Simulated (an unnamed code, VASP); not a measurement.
## InCl in two plane-wave programs

One calculation is typed for both programs; each brings its own data sets and cutoff. How far apart do they land?

Method: plane waves, with VASP 6.6.1 beside it; single point at LDA, in the unnamed code.

## 1. Set-up

It takes space group Cmc2_1 (No. 36, orthorhombic). Conventional cell: a = 4.411 Å, b = 12.440 Å, c = 4.544 Å, α = 90.00°, β = 90.00°, γ = 90.00°. In has 3 Cl at 2.87 to 3.16 Å nearest. Nearest to Cl lie 3 In at 2.87 to 3.16 Å. Farther neighbours and most contacts between anions are not listed.

## 2. The unnamed code: single point, LDA

The unnamed code runs on its default PAW (the set named soft_2) files.

With cell and atoms fixed, the geometry can't cause a difference; cores, projectors, grids and the points listed under the comparison can.

Input file input.yaml:

```yaml
crystal:
  lattice:
    - [2.205718, -6.219938, 0.0]
    - [2.205718, 6.219938, 0.0]
    - [0.0, 0.0, 4.544146]
  atoms:
    - { symbol: In, position: [0.613621, 0.386379, 0.750097] }
    - { symbol: In, position: [0.386379, 0.613621, 0.250097] }
    - { symbol: Cl, position: [0.844461, 0.155539, 0.765903] }
    - { symbol: Cl, position: [0.155539, 0.844461, 0.265903] }
hamiltonian:
  xc: lda
  pseudopotentials: { kind: paw }
kpoints:
  mp_grid: { grid: [5, 5, 4] }
scf:
  occupations: { method: gaussian, width: 0.01 }
  n_extra_bands: 5
output:
  forces: true
  stress: true
  eigenvalues: true
  write_density: true
  write_potential: true
  elf: true
  volumetric_format: npy
```

Launch:

```bash
$ dft run input.yaml --threads 2 --pin off --max-ram 4608MiB --backend cpu --events-out ev --progress --plain --runs-dir out
```

Numbers of over 12 decimals in the logs are rounded to 6 here.

What it wrote:

```text
scf.n_extra_bands = 5 over 20 filled bands (N_el = 40.0): the run solves 25 bands
Engine: dft, aarch64-unknown-linux-gnu
Pseudopotentials: kind: paw
Pseudopotential: In, paw, valence charge 13, recommended cutoff 420 eV (normal), In.paw
Pseudopotential: Cl, paw, valence charge 7, recommended cutoff 420 eV (normal), Cl.paw
Functional definition: SPW92
  exchange = slater_x
  correlation = pw_c
Crystal: 4 atoms, lattice volume = 124.686 Å³
Basis set: ecut = 420 eV, 2445 PW (Γ)
Bands: 25, of which v1, the nominal top of the filled ones, is band 20 counted from 1 (19 counted from 0)
Symmetry: 4 space group operations
Space group: Cmc21 (ITA 36), of the structure as read, at distance tolerance 5.0e-5 Å
k-points: 27 of 100 (time reversal used)
Non-local potential: In, projectors of the file, l = 0: 2, l = 1: 2, l = 2: 2, l = 3: 2
Non-local potential: Cl, projectors of the file, l = 0: 2, l = 1: 2, l = 2: 2
PAW form: soft (Blöchl's): semilocal exchange-correlation on the pseudo side does not see the compensation charge
PAW frozen core: In, regenerated for the run's functional, and the local potential with it (the file was generated under x = pbe(κ = 0.804, μ = 0.219515), c = pbe(β = 0.066725))
PAW frozen core: Cl, regenerated for the run's functional, and the local potential with it (the file was generated under x = pbe(κ = 0.804, μ = 0.219515), c = pbe(β = 0.066725))
PAW one-centre angular grid: In, 590 points (default); XC on 64 Gauss nodes
PAW one-centre angular grid: Cl, 110 points (default); XC on 64 Gauss nodes
Initial density: superposition of atomic densities (neutral atoms: chi_scale 0, normalization atom), corrected by the library's trained network
Initial wavefunctions: pseudopotential atomic-orbital guess
Functional: x = slater, c = lda
SCF iter   1: F=—  HF=-13005.290761 eV  |F-HF|=—  |Δ(HF+E_count)|=         —  Δρ=6.61e-3  dr2=6.51e-2  ethr=1.77e-3  ⟨swp⟩=7.2  Hψ=3058  notcnv=0
preconditioner: auto → Resta (q_TF=auto, 2.257 Å⁻¹)  ε∞=3.6  [insulator: Δε(μ)=1.573 eV  Ē_g=12.970 eV  σ=0.010 eV  W_gap=1.00  n_scr=26 (ndim 8)  ℏωp=21.0 eV  f_vac=0.028  D(μ)=0.00/eV (n_scr^D=0)  ε∞_Penn≈3.6]
SCF iter   2: F=—  HF=-13005.266975 eV  |F-HF|=—  |Δ(HF+E_count)|=   2.38e-2  Δρ=2.76e-3  dr2=8.80e-3  ethr=1.63e-4  ⟨swp⟩=2.7  Hψ=1340  notcnv=0  defer=27
SCF iter   3: F=—  HF=-13005.264124 eV  |F-HF|=—  |Δ(HF+E_count)|=   2.85e-3  Δρ=7.22e-4  dr2=5.93e-4  ethr=2.20e-5  ⟨swp⟩=3.0  Hψ=1291  notcnv=0  defer=27
SCF iter   4: F=—  HF=-13005.263982 eV  |F-HF|=—  |Δ(HF+E_count)|=   1.42e-4  Δρ=1.82e-4  dr2=5.20e-5  ethr=1.48e-6  ⟨swp⟩=2.9  Hψ=1145  notcnv=0  defer=27
SCF iter   5: F=—  HF=-13005.263972 eV  |F-HF|=—  |Δ(HF+E_count)|=   9.83e-6  Δρ=4.79e-5  dr2=3.49e-6  ethr=1.30e-7  ⟨swp⟩=2.9  Hψ=1184  notcnv=0  defer=27
SCF iter   6: F=—  HF=-13005.263974 eV  |F-HF|=—  |Δ(HF+E_count)|=   1.38e-6  Δρ=9.48e-6  dr2=1.38e-7  ethr=8.72e-9  ⟨swp⟩=2.7  Hψ=1209  notcnv=0  defer=27
SCF iter   7: F=-13005.263974 eV  HF=-13005.263974 eV  |F-HF|=6.13e-9  |Δ(HF+E_count)|=   2.61e-8  Δρ=2.87e-6  dr2=1.26e-8  ethr=2.50e-10  ⟨swp⟩=12.6  Hψ=4779  notcnv=0
SCF 1 converged in 7 iterations: F = -13005.263974 eV  dr2 = 1.26e-8
  greatest PAW one-centre occupation: 0.985 electrons in one spin orbital (limit 2), on the In atom at site 1 (counted from 0), in its partial waves of l = 2
SCF converged after 7 iterations
Free energy (F): -13005.263974 eV
Harris-Foulkes:  -13005.263974 eV  (|F-HF|=6.13e-9)
Internal energy: -13005.263974 eV  (E = F + TS)
E sigma→0 (E₀):  -13005.263974 eV
Fermi energy:    4.694609 eV
--- Per-component energies (eV) ---
  E_band       = -212.684526
  E_kinetic    = 796.862001
  E_local      = -3143.734538  (includes V_loc(G=0)·N_el)
  E_nonlocal   = 798.914700
  E_hartree    = 1181.522534
  E_xc         = -637.537231
  E_vxc        = -442.443763  (∫ρ·V_xc dr)
  E_paw        = -9270.418615  (= ΣΔE_a)
  E_vpaw       = -585.331973  (= ΣTr[D̂ρ^β])
  E_aug_tail   = 0.000248  (compensation charges beyond the density's cutoff)
  E_ewald      = -2731.823129
  E_core_change = 0.950056  (= ΣΔE_core)
  E_smearing   = -0.000000  (= −TS)
  E_closure    = 0.000000  (closes the sum)
  Σ components = -13005.263974   (vs F -13005.263974, Δ=0.00e0)
--- Forces (eV/Å), atoms counted from 1 ---
  atom   1  In     0.00000000    -0.20371016    -0.01174999
  atom   2  In     0.00000000     0.20371016    -0.01174999
  atom   3  Cl     0.00000000     0.09819580     0.01173927
  atom   4  Cl     0.00000000    -0.09819580     0.01173927
  max |Σ_I F_I| component: 2.14e-5 eV/Å
--- Stress (GPa, compression-positive) ---
       -3.331037       0.000000       0.000000
        0.000000      -3.367579       0.000000
        0.000000       0.000000      -3.566640
  P = ⅓ Tr σ = -3.4218 GPa (-34.218 kbar)
--- Band table (eV; the first three rows and the last of 27) ---
  k-point 0: bands = [... 16 lower, 1.0900, 1.5473, 1.6147, 3.0828, 7.5825, 8.4327, 8.4867, 9.2125, ... 1 higher]
  k-point 1: bands = [... 16 lower, 1.2650, 1.6128, 2.2895, 3.2693, 6.8385, 7.9441, 8.0754, 8.1179, ... 1 higher]
  k-point 2: bands = [... 16 lower, 1.5666, 1.5666, 3.1923, 3.1923, 6.4414, 6.4414, 7.9903, 7.9903, ... 1 higher]
  k-point 26: bands = [... 16 lower, 1.5682, 1.5682, 3.2950, 3.2950, 5.9158, 5.9158, 8.2392, 8.2392, ... 1 higher]
```

Run time: 10 s. Hardware: 2 threads of Arm Neoverse N1, shared host; peak memory 0.36 GiB.

The run ends at a pressure of -3.42 GPa, with forces up to 0.20 eV/Å.

## 3. VASP: single point, LDA

The same cell, functional (in two slightly different forms), mesh and smearing now go to VASP, with its own data sets and cutoff.

Lines of VASP's logs that name or quote its potential files are left out.

Input file INCAR:

```
SYSTEM = InCl
PREC = Accurate
ENCUT = 400
EDIFF = 1E-07
NELM = 100
ISMEAR = 0
SIGMA = 0.01
LREAL = .FALSE.
ALGO = Normal
GGA = CA
NBANDS = 26
LORBIT = 11
LWAVE = .FALSE.
LCHARG = .FALSE.
KPAR = 2
```

Input file POSCAR:

```
InCl
1.0
    2.2057180000     -6.2199380000      0.0000000000
    2.2057180000      6.2199380000      0.0000000000
    0.0000000000      0.0000000000      4.5441460000
In Cl
2 2
Direct
    0.6136210000      0.3863790000      0.7500970000
    0.3863790000      0.6136210000      0.2500970000
    0.8444610000      0.1555390000      0.7659030000
    0.1555390000      0.8444610000      0.2659030000
```

Input file KPOINTS:

```
Automatic mesh
0
Gamma
5 5 4
0 0 0
```

The projector-augmented-wave data sets are In_d and Cl (PBE family, release 64).

Launch:

```bash
$ mpirun -np 2 vasp_std
```

What it wrote:

```text
[banner, memory and clock lines left out]
running    2 mpi-ranks, on    1 nodes
 distrk:  each k-point on    1 cores,    2 groups
 distr:  one band on    1 cores,    1 groups

 POSCAR found type information on POSCAR InCl
 POSCAR found :  2 types and       4 ions
|                                                                             |
|               ----> ADVICE to this user running VASP <----                  |
|                                                                             |
|     You enforced a specific xc type in the INCAR file but a different       |
|     [... a line on the potential file left out ...]
|     I HOPE YOU KNOW WHAT YOU ARE DOING!                                     |
|                                                                             |

 LDA part: xc-table for (Slater(with rela. corr.)+CA(PZ))
 , standard interpolation
 POSCAR, INCAR and KPOINTS ok, starting setup
 FFT: planning ... GRIDC
 FFT: planning ... GRID_SOFT
 FFT: planning ... GRID
 WAVECAR not read
 entering main loop
       N       E                     dE             d eps       ncg     rms          rms(c)
DAV:   1     0.347016602648E+03    0.34702E+03   -0.16324E+04  1404   0.142E+03
DAV:   2     0.313730946568E+02   -0.31564E+03   -0.30841E+03  1504   0.363E+02
DAV:   3    -0.124491237617E+02   -0.43822E+02   -0.42869E+02  1806   0.146E+02
DAV:   4    -0.143579383810E+02   -0.19088E+01   -0.19022E+01  1658   0.343E+01
DAV:   5    -0.144334685536E+02   -0.75530E-01   -0.75514E-01  1918   0.631E+00    0.554E+00
DAV:   6    -0.139472810710E+02    0.48619E+00   -0.10548E+00  2126   0.872E+00    0.292E+00
DAV:   7    -0.139288096134E+02    0.18471E-01   -0.29297E-01  1726   0.366E+00    0.117E+00
DAV:   8    -0.139260590140E+02    0.27506E-02   -0.29511E-02  2026   0.135E+00    0.572E-01
DAV:   9    -0.139252820802E+02    0.77693E-03   -0.34580E-03  1848   0.537E-01    0.141E-01
DAV:  10    -0.139253815773E+02   -0.99497E-04   -0.65514E-04  1836   0.136E-01    0.128E-01
DAV:  11    -0.139253965486E+02   -0.14971E-04   -0.75411E-05  1846   0.115E-01    0.198E-02
DAV:  12    -0.139253949648E+02    0.15839E-05   -0.15427E-05  1834   0.271E-02    0.106E-02
DAV:  13    -0.139253948828E+02    0.81963E-07   -0.13858E-06  1752   0.125E-02    0.648E-03
DAV:  14    -0.139253948769E+02    0.58590E-08   -0.15678E-07   874   0.318E-03
   1 F= -.13925395E+02 E0= -.13925395E+02  d E =-.137589E-44
```

From OUTCAR (step 3):

```text
ion  position               nearest neighbor table
   1  0.614  0.386  0.750-   3 2.87   4 3.16   4 3.16   4 3.26   4 3.26   2 3.63   2 3.63
   2  0.386  0.614  0.250-   4 2.87   3 3.16   3 3.16   3 3.26   3 3.26   1 3.63   1 3.63
   3  0.844  0.156  0.766-   1 2.87   2 3.16   2 3.16   2 3.26   2 3.26
   4  0.156  0.844  0.266-   2 2.87   1 3.16   1 3.16   1 3.26   1 3.26

  LATTYP: Found a base centered orthorhombic cell.
 ALAT       =     4.4114360000
 B/A-ratio  =     2.8199153292
 C/A-ratio  =     1.0300831747

 Subroutine GETGRP returns: Found  4 space group operations
 (whereof  2 operations were pure point group operations)

The static configuration has the point symmetry C_1h.
 The point group associated with its full space group is C_2v.

 Found     27 irreducible k-points:

   k-points           NKPTS =     27   k-points in BZ     NKDIM =     27   number of bands    NBANDS=     26

   dimension x,y,z NGX =    48 NGY =   48 NGZ =   30
   dimension x,y,z NGXF=    96 NGYF=   96 NGZF=   60

   ENCUT  =  400.0 eV  29.40 Ry    5.42 a.u.  10.76 10.76  7.41*2*pi/ulx,y,z

   NELECT =      40.0000    total number of electrons

 k-points in reciprocal lattice and weights: Automatic mesh
   0.00000000  0.00000000  0.00000000       0.010
   0.20000000  0.00000000  0.00000000       0.040
   0.40000000 -0.00000000  0.00000000       0.040
   0.20000000  0.20000000  0.00000000       0.020
   0.40000000  0.20000000  0.00000000       0.040
  -0.40000000  0.20000000  0.00000000       0.040
  -0.20000000  0.20000000  0.00000000       0.020
   0.40000000  0.40000000  0.00000000       0.020
  -0.40000000  0.40000000  0.00000000       0.020
[...]
0.40000000  0.40000000  0.50000000       0.020
  -0.40000000  0.40000000  0.50000000       0.020

 average (electrostatic) potential at core
       1 -97.5996       2 -97.5996       3 -92.6098       4 -92.6098

 E-fermi :   2.3734

 k-point     1 :       0.0000    0.0000    0.0000
  band No.  band energies     occupation
    ...
     16      -0.7897      2.00000
     17      -0.5416      2.00000
     18      -0.0825      2.00000
     19      -0.0150      2.00000
     20       1.4729      2.00000
     21       5.9598      0.00000
     22       6.8121      0.00000
     23       6.8669      0.00000
     24       7.6014      0.00000
     25       8.3649      0.00000
    ...

 k-point     2 :       0.2000    0.0000    0.0000
  band No.  band energies     occupation
    ...
     16      -0.6394      2.00000
     17      -0.2475      2.00000
     18       0.0067      2.00000
     19       0.5843      2.00000
     20       1.6576      2.00000
     21       4.9591      0.00000
     22       6.3757      0.00000
     23       6.6767      0.00000
     24       6.8848      0.00000
     25       7.7639      0.00000
    ...

 k-point     3 :       0.4000   -0.0000    0.0000
  band No.  band energies     occupation
    ...
     16      -0.2890      2.00000
     17      -0.1356      2.00000
     18      -0.0218      2.00000
     19       1.2046      2.00000
     20       2.1846      2.00000
     21       4.2313      0.00000
     22       5.2398      0.00000
     23       5.6470      0.00000
     24       6.0527      0.00000
     25       7.0837      0.00000
    ...

  Total       -2.5863507     -2.6092990     -2.7797457      0.0000000      0.0000000      0.0000000
  in kB      -33.2337757    -33.5286531    -35.7188386      0.0000000      0.0000000      0.0000000
  external PRESSURE =     -34.1604225 kB  Pullay stress =       0.0000000 kB

  energy-cutoff  :      400.00
  volume of cell :      124.69
      direct lattice vectors                 reciprocal lattice vectors
     2.205718000 -6.219938000  0.000000000     0.226683556 -0.080386653  0.000000000
     2.205718000  6.219938000  0.000000000     0.226683556  0.080386653  0.000000000
     0.000000000  0.000000000  4.544146000     0.000000000  0.000000000  0.220063352

 POSITION                                       TOTAL-FORCE (eV/Angst)
 -----------------------------------------------------------------------------------
      2.20572     -1.41343      3.40855         0.000000     -0.187971     -0.010612
      2.20572      1.41343      1.13648         0.000000      0.187971     -0.010612
      2.20572     -4.28505      3.48038         0.000000      0.094082      0.010612
      2.20572      4.28505      1.20830         0.000000     -0.094082      0.010612
 -----------------------------------------------------------------------------------
    total drift:                                0.000001     -0.000000     -0.000144

  FREE ENERGIE OF THE ION-ELECTRON SYSTEM (eV)
  ---------------------------------------------------
  free  energy   TOTEN  =       -13.9253948769 eV

  energy  without entropy=      -13.9253948769  energy(sigma->0) =      -13.92539488

 total charge
# of ion       s       p       d       tot
------------------------------------------
    1        1.163   0.181   9.854  11.198
    2        1.163   0.181   9.854  11.198
    3        1.589   3.425   0.000   5.014
    4        1.589   3.425   0.000   5.014
--------------------------------------------------
tot          5.504   7.212  19.709  32.425

[... 3 further parts left out ...]
```

The PAW data sets were made with PBE, though LDA sets exist; this is a small mismatch.

## 4. Differences

Known differences besides the potentials themselves: the two LDA forms differ slightly; the cutoff is 420 eV in the unnamed code and 400 eV in VASP; the unnamed code makes its cores anew for this functional, VASP keeps those of its PBE data sets; VASP's log shows a relativistic correction to its local exchange, the unnamed code's none. Total energies have different zeros and are not compared.

Compared:

| quantity | unnamed code | VASP | difference |
| --- | --- | --- | --- |
| pressure (GPa) | -3.42 | -3.42 | -0.01 |
| gap on the k mesh (eV) | 1.635 | 1.610 | +0.025 |

Forces (eV/Å; atoms numbered as in POSCAR):

| atom | unnamed code x, y, z | VASP x, y, z |
| --- | --- | --- |
| In1 | 0.000, -0.204, -0.012 | 0.000, -0.188, -0.011 |
| In2 | 0.000, 0.204, -0.012 | 0.000, 0.188, -0.011 |
| Cl3 | 0.000, 0.098, 0.012 | 0.000, 0.094, 0.011 |
| Cl4 | 0.000, -0.098, 0.012 | 0.000, -0.094, 0.011 |

The forces differ by 6.7 meV/Å r.m.s., which is 7.8 % of the r.m.s. force of 0.09 eV/Å (both taken over all components). A gap on the mesh is an upper bound, since the band edges may lie between its points. The unnamed code's pressure holds a Pulay correction of 0.01 GPa; VASP's holds none.

## 5. Other set-ups

Further runs change the set-up of one program: the unnamed code's method, potentials or start, or VASP's data sets, cutoff or form of LDA. The table gives the unnamed code less VASP for each quantity, since a change that brings one quantity closer may part another.

| run | r.m.s. force difference (meV/Å) | pressure (GPa) | gap on the k mesh (eV) |
| --- | --- | --- | --- |
| as above | 6.7 | -0.0057 | 0.025 |
| unnamed code's all-electron LAPW method | 6.5 | -0.0019 | 0.025 |

The further unnamed-code run took 46 s on 2 threads of Arm Neoverse N1, shared host.

## 6. Results

| Property | Result |
| --- | --- |
| r.m.s. force difference (single point, LDA) | 6.7 meV/Å |

In words: The r.m.s. force difference is 6.7 meV/Å (single point, LDA), within the 12 meV/Å picked in this series as the mark of a large difference. Single point, LDA, the unnamed code's all-electron LAPW method: the difference in pressure goes from -0.0057 to -0.0019 GPa. Such differences can come from data sets, numerical settings and the points named under the comparisons, not from the functional's error against experiment.

[Lines on the potential files, build, host, timing and source positions are cut from VASP's logs without a mark.]

[Logs are printed without paths, hosts, clocks, repeated set-up lines and the standing remarks that a program may print on its own settings, such as how far it seeks lower states.]

[Hosts, paths, dates, database ids (printed as entryN), source tags and the programs' standing remarks are cut or masked in the printed files.]

[VASP's PBE data sets in a run with another functional are called a small mismatch above; for pressures it isn't always small: they can move by 1 GPa and more.]
